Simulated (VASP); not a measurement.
# ZnHg3 (Pm-3m) in VASP: single point with PBEsol

Aim: the single point of ZnHg3 with PBEsol.

Everything below comes from runs of VASP 6.6.1. Logs are shortened: lines on timing, memory, paths and dates and some standing lists are left out, and cuts for length are marked.

## Step 1: The crystal as given

The structure is cubic, space group Pm-3m (No. 221). Conventional cell: a = 4.563 Å, b = 4.563 Å, c = 4.563 Å, α = 90.00°, β = 90.00°, γ = 90.00°. Zn (site symmetry m-3m) has 12 Hg at 3.23 Å as nearest neighbours. Around Hg (site symmetry 4/mmm) lie 4 Zn at 3.23 Å and 8 Hg at 3.23 Å.

The cell comes from a database or a generator and needn't be the stable form of this composition.

## Step 2: Single point, PBEsol, collinear spin, zero start

INCAR

```
PREC     = Accurate       # precision mode
ENCUT    = 520            # plane-wave cutoff, eV
EDIFF    = 1E-7           # SCF threshold, eV
ISMEAR   = -1             # smearing method
SIGMA    = 0.1            # smearing width, eV
LREAL    = F              # projectors in reciprocal space
LASPH    = T              # aspherical terms in the spheres
NELM     = 150            # most SCF steps
ALGO     = Normal         # electronic algorithm
ISIF     = 2              # what is computed and relaxed
LWAVE    = F              # write WAVECAR
LCHARG   = F              # write CHGCAR
ISPIN    = 2              # spin polarisation
MAGMOM   = 0 0 0 0        # initial moments
LORBIT   = 11             # projections on sites
GGA      = PS             # functional
NBANDS   = 36             # bands
```

KPOINTS

```
Automatic mesh
0
Gamma
  5 5 5
```

POSCAR

```
ZnHg3
1.0
    4.5632300000      0.0000000000      0.0000000000
    0.0000000000      4.5632300000      0.0000000000
    0.0000000000      0.0000000000      4.5632300000
Zn Hg
1 3
Direct
    0.5000000000      0.5000000000      0.5000000000
    0.5000000000      0.0000000000      0.0000000000
    0.0000000000      0.5000000000      0.0000000000
    0.0000000000      0.0000000000      0.5000000000
```

Potentials or basis: VASP PAW PBE potentials, release 64 (Zn, Hg).

Command:

```sh
> cat potpaw_PBE.64/Zn/POTCAR potpaw_PBE.64/Hg/POTCAR > POTCAR
> mpirun -np 1 vasp_std > vasp.out
```

OUTCAR:

```text
PREC = Accurate
   ENCUT = 520
   EDIFF = 1E-7
   ISMEAR = -1
   LREAL = F
   LASPH = T
   NELM = 150
   ISIF = 2
   ISPIN = 2
   LORBIT = 11
   GGA = PS

 ion  position               nearest neighbor table
   1  0.500  0.500  0.500-   2 3.23   3 3.23   4 3.23   2 3.23   3 3.23   2 3.23   4 3.23   2 3.23
                             3 3.23   4 3.23   3 3.23   4 3.23
   2  0.500  0.000  0.000-   1 3.23   3 3.23   4 3.23   1 3.23   4 3.23   1 3.23   3 3.23   1 3.23
                             3 3.23   4 3.23   4 3.23   3 3.23
   3  0.000  0.500  0.000-   1 3.23   2 3.23   4 3.23   1 3.23   4 3.23   2 3.23   4 3.23   4 3.23
                             1 3.23   2 3.23   1 3.23   2 3.23
   4  0.000  0.000  0.500-   1 3.23   2 3.23   3 3.23   2 3.23   3 3.23   1 3.23   3 3.23   3 3.23
                             1 3.23   2 3.23   2 3.23   1 3.23

  LATTYP: Found a simple cubic cell.
 ALAT       =     4.5632300000

  Lattice vectors:

 A1 = (   4.5632300000,   0.0000000000,   0.0000000000)
 A2 = (   0.0000000000,   4.5632300000,   0.0000000000)
 A3 = (   0.0000000000,   0.0000000000,   4.5632300000)

Analysis of symmetry for initial positions (statically):
=====================================================================
 Subroutine PRICEL returns:
 Original cell was already a primitive cell.

 Routine SETGRP: Setting up the symmetry group for a
 simple cubic supercell.

 Subroutine GETGRP returns: Found 48 space group operations
 (whereof 48 operations were pure point group operations)
 out of a pool of 48 trial point group operations.

The static configuration has the point symmetry O_h .

Analysis of symmetry for dynamics (positions and initial velocities):
=====================================================================
 Subroutine PRICEL returns:
 Original cell was already a primitive cell.

 Routine SETGRP: Setting up the symmetry group for a
 simple cubic supercell.

 Subroutine GETGRP returns: Found 48 space group operations
 (whereof 48 operations were pure point group operations)
 out of a pool of 48 trial point group operations.

The dynamic configuration has the point symmetry O_h .

Analysis of structural, dynamic, and magnetic symmetry:
=====================================================================
 Subroutine PRICEL returns:
 Original cell was already a primitive cell.

 Routine SETGRP: Setting up the symmetry group for a
 simple cubic supercell.

 Subroutine GETGRP returns: Found 48 space group operations
 (whereof 48 operations were pure point group operations)
 out of a pool of 48 trial point group operations.

The overall configuration has the point symmetry O_h .

 Subroutine INISYM returns: Found 48 space group operations
 (whereof 48 operations are pure point group operations),
 and found     1 'primitive' translations

----------------------------------------------------------------------------------------

                                     Primitive cell

  volume of cell :      95.0204

  direct lattice vectors                    reciprocal lattice vectors
     4.563230000  0.000000000  0.000000000     0.219143019  0.000000000  0.000000000
     0.000000000  4.563230000  0.000000000     0.000000000  0.219143019  0.000000000
     0.000000000  0.000000000  4.563230000     0.000000000  0.000000000  0.219143019

  length of vectors
     4.563230000  4.563230000  4.563230000     0.219143019  0.219143019  0.219143019

  position of ions in fractional coordinates (direct lattice)
     0.500000000  0.500000000  0.500000000
     0.500000000  0.000000000  0.000000000
     0.000000000  0.500000000  0.000000000
     0.000000000  0.000000000  0.500000000

  ion indices of the primitive-cell ions
   primitive index   ion index
                 1           1
                 2           2
                 3           3
                 4           4

----------------------------------------------------------------------------------------

 KPOINTS: Automatic mesh

[... 23 lines left out ...]
            Coordinates               Weight
  0.000000  0.000000  0.000000      1.000000
  0.200000  0.000000  0.000000      6.000000
  0.400000  0.000000  0.000000      6.000000
  0.200000  0.200000  0.000000     12.000000
  0.400000  0.200000  0.000000     24.000000
  0.400000  0.400000  0.000000     12.000000
  0.200000  0.200000  0.200000      8.000000
  0.400000  0.200000  0.200000     24.000000
  0.400000  0.400000  0.200000     24.000000
  0.400000  0.400000  0.400000      8.000000
   k-points           NKPTS =     10   k-points in BZ     NKDIM =     10   number of bands    NBANDS=     36
   number of dos      NEDOS =    301   number of ions     NIONS =      4
   total plane-waves  NPLWV =  46656
   dimension x,y,z NGX =    36 NGY =   36 NGZ =   36
   dimension x,y,z NGXF=    72 NGYF=   72 NGZF=   72
   ions per type =               1   3
   NGX,Y,Z   is equivalent  to a cutoff of  13.12, 13.12, 13.12 a.u.
   NGXF,Y,Z  is equivalent  to a cutoff of  26.23, 26.23, 26.23 a.u.
 SYSTEM =  unknown system
   PREC   = accura    normal or accurate (medium, high low for compatibility)
   ISTART =      0    job   : 0-new  1-cont  2-samecut
   ICHARG =      2    charge: 1-file 2-atom 10-const
   ISPIN  =      2    spin polarized calculation?
   LNONCOLLINEAR =      F non collinear calculations
   LSORBIT =      F    spin-orbit coupling
   LASPH  =      T    aspherical Exc in radial PAW
   ENCUT  =  520.0 eV  38.22 Ry    6.18 a.u.   8.48  8.48  8.48*2*pi/ulx,y,z
   NELM   =    150;   NELMIN=  2; NELMDL= -5     # of ELM steps
   EDIFF  = 0.1E-06   stopping-criterion for ELM
   LREAL  =      F    real-space projection
   EDIFFG = 0.1E-05   stopping-criterion for IOM
   NSW    =      0    number of steps for IOM
   IBRION =     -1    ionic relax: 0-MD 1-quasi-New 2-CG
   NFREE  =      0    steps in history (QN), initial steepest desc. (CG)
   ISIF   =      2    stress and relaxation
   ISYM   =      2    0-nonsym 1-usesym 2-fastsym
   POTIM  = 0.5000    time-step for ionic-motion
   TEBEG  =    0.0;   TEEND  =   0.0 temperature during run
   PSTRESS=    0.0 pullay stress
   NELECT =      48.0000    total number of electrons
   NUPDOWN=      -1.0000    fix difference up-down
   EMIN   =  10.00;   EMAX   =-10.00  energy-range for DOS
   EFERMI =   0.00;   METHOD = LEGACY
   ISMEAR =    -1;   SIGMA  =   0.10  broadening in eV -4-tet -1-fermi 0-gaus
   EFERMI_NEDOS =   21; number of points for ismear=-14 and -15
   IALGO  =     38    algorithm
   IMIX   =      4    mixing-type and parameters
     AMIX     =   0.40;   BMIX     =  1.00
     AMIX_MAG =   1.60;   BMIX_MAG =  1.00
  volume/ion in A,a.u.               =      23.76       160.31
  Fermi-wavevector in a.u.,A,eV,Ry     =   1.303816  2.463854 23.129026  1.699935
  Thomas-Fermi vector in A             =   2.434793
   LORBIT       =     11    0 simple, 1 ext, 2 COOP (PROOUT), +10 PAW based schemes
   GGA     = PS    functional components
   LHFCALC =     F    Hartree Fock is set to
   AEXX    =    0.0000 exact exchange contribution
   IVDW    =     0    specifies the selected vdW correction
   LEPSILON=     F    determine dielectric tensor
   LRPA    =     F    only Hartree local field effects (RPA)
 spin polarized calculation
  energy-cutoff  :      520.00
  volume of cell :       95.02
 maximum number of plane-waves:      2572
 NGX is ok and might be reduce to    36
   NGX = 17   NGY = 17   NGZ = 17

 number of electron      48.0000029 magnetization       0.0000160

 number of electron      48.0000029 magnetization      -0.0000004

 Free energy of the ion-electron system (eV)
  ---------------------------------------------------
  ext. energy  EPLUGINS =         0.00000000
  ---------------------------------------------------
  free energy    TOTEN  =        -2.71139701 eV

  energy without entropy =       -2.65770627  energy(sigma->0) =       -2.68455164

 E-fermi :   2.1392     XC(G=0): -10.6600

 val. band max:        1.7738194343   @ k =   0.0000   0.0000   0.0000
 cond. band min:       2.1792866866   @ k =   0.0000   0.0000   0.0000
 fundamental gap:      0.4054672523
 Fermi energy:         2.1392288935

 spin component 1

 k-point     1 :       0.0000    0.0000    0.0000
  band No.  band energies     occupation
      1      -6.7055      1.00000
      2      -5.7913      1.00000
      3      -5.6320      1.00000
      4      -5.6320      1.00000
      5      -5.6320      1.00000
      6      -5.5264      1.00000
[... 379 lines left out ...]
     35      14.3558      0.00000
     36      14.3558      0.00000
 Fermi energy:         2.1392288935

 spin component 2

 k-point     1 :       0.0000    0.0000    0.0000
  band No.  band energies     occupation
      1      -6.7055      1.00000
      2      -5.7913      1.00000
      3      -5.6320      1.00000
      4      -5.6320      1.00000
      5      -5.6320      1.00000
      6      -5.5264      1.00000
[... 379 lines left out ...]
     35      14.3558      0.00000
     36      14.3561      0.00000

------------------------ aborting loop because EDIFF is reached ----------------------------------------

  FORCE on cell =-STRESS in cart. coord.  units (eV):
  Direction    XX          YY          ZZ          XY          YZ          ZX
  --------------------------------------------------------------------------------------
  -------------------------------------------------------------------------------------
  Total       -2.3246519     -2.3246519     -2.3246519     -0.0000000     -0.0000000      0.0000000
  in kB      -39.1968747    -39.1968747    -39.1968747     -0.0000000     -0.0000000      0.0000000
  external PRESSURE =     -39.1968747 kB  Pullay stress =       0.0000000 kB

 VOLUME and BASIS-vectors are now :
 -----------------------------------------------------------------------------
  energy-cutoff  :      520.00
  volume of cell :       95.02
      direct lattice vectors                 reciprocal lattice vectors
     4.563230000  0.000000000  0.000000000     0.219143019  0.000000000  0.000000000
     0.000000000  4.563230000  0.000000000     0.000000000  0.219143019  0.000000000
     0.000000000  0.000000000  4.563230000     0.000000000  0.000000000  0.219143019

 POSITION                                       TOTAL-FORCE (eV/Angst)
 -----------------------------------------------------------------------------------
      2.28161      2.28161      2.28161         0.000000      0.000000      0.000000
      2.28161      0.00000      0.00000         0.000000      0.000000      0.000000
      0.00000      2.28161      0.00000         0.000000      0.000000      0.000000
      0.00000      0.00000      2.28161         0.000000      0.000000      0.000000
 -----------------------------------------------------------------------------------
    total drift:                                0.000000      0.000000      0.000000

  FREE ENERGIE OF THE ION-ELECTRON SYSTEM (eV)
  ---------------------------------------------------
  free  energy   TOTEN  =        -2.7113970062 eV

  energy  without entropy=       -2.6577062708  energy(sigma->0) =       -2.68455164

 total charge

# of ion       s       p       d       tot
------------------------------------------
    1        0.658   0.175   9.738  10.571
    2        0.877   0.230   9.312  10.420
    3        0.877   0.230   9.312  10.420
    4        0.877   0.230   9.312  10.420
--------------------------------------------------
tot          3.290   0.866  37.675  41.831

 magnetization (x)

# of ion       s       p       d       tot
------------------------------------------
    1        0.000   0.000   0.000   0.000
    2        0.000   0.000  -0.000   0.000
    3        0.000   0.000  -0.000   0.000
    4        0.000   0.000  -0.000   0.000
--------------------------------------------------
tot          0.000   0.000   0.000   0.000
```

Run time: 2.2 min. Hardware: 1 thread of AMD EPYC 7R13, shared host; peak memory 0.23 GiB.

Results:

| Quantity | Value |
| --- | --- |
| Free energy | -2.7114 eV |
| Pressure | -3.9 GPa |
| Band gap on the k mesh | none (metal or under the smearing width) |
| Net moment | 0.00 μB per cell |
| Valence electrons inside the program's atomic spheres | Zn 10.57; Hg 10.42 |

Levels at points of the mesh, in eV from the Fermi level:
Spin up:
```csv
k point,band 20,band 21,band 22,band 23,band 24,band 25,band 26,band 27,band 28,band 29
"(0.00, 0.00, 0.00)",-5.80,-5.80,-0.37,-0.37,-0.37,0.04,0.04,0.62,6.24,6.24
```
Spin down:
```csv
k point,band 21,band 22,band 23,band 24,band 25,band 26,band 27,band 28
"(0.00, 0.00, 0.00)",-5.80,-0.37,-0.37,-0.37,0.04,0.04,0.62,6.24
```

Caveat: the PAW data sets were made with another functional, which shifts forces and pressure a little. Spin-orbit coupling is left out, which matters for the levels of Hg.
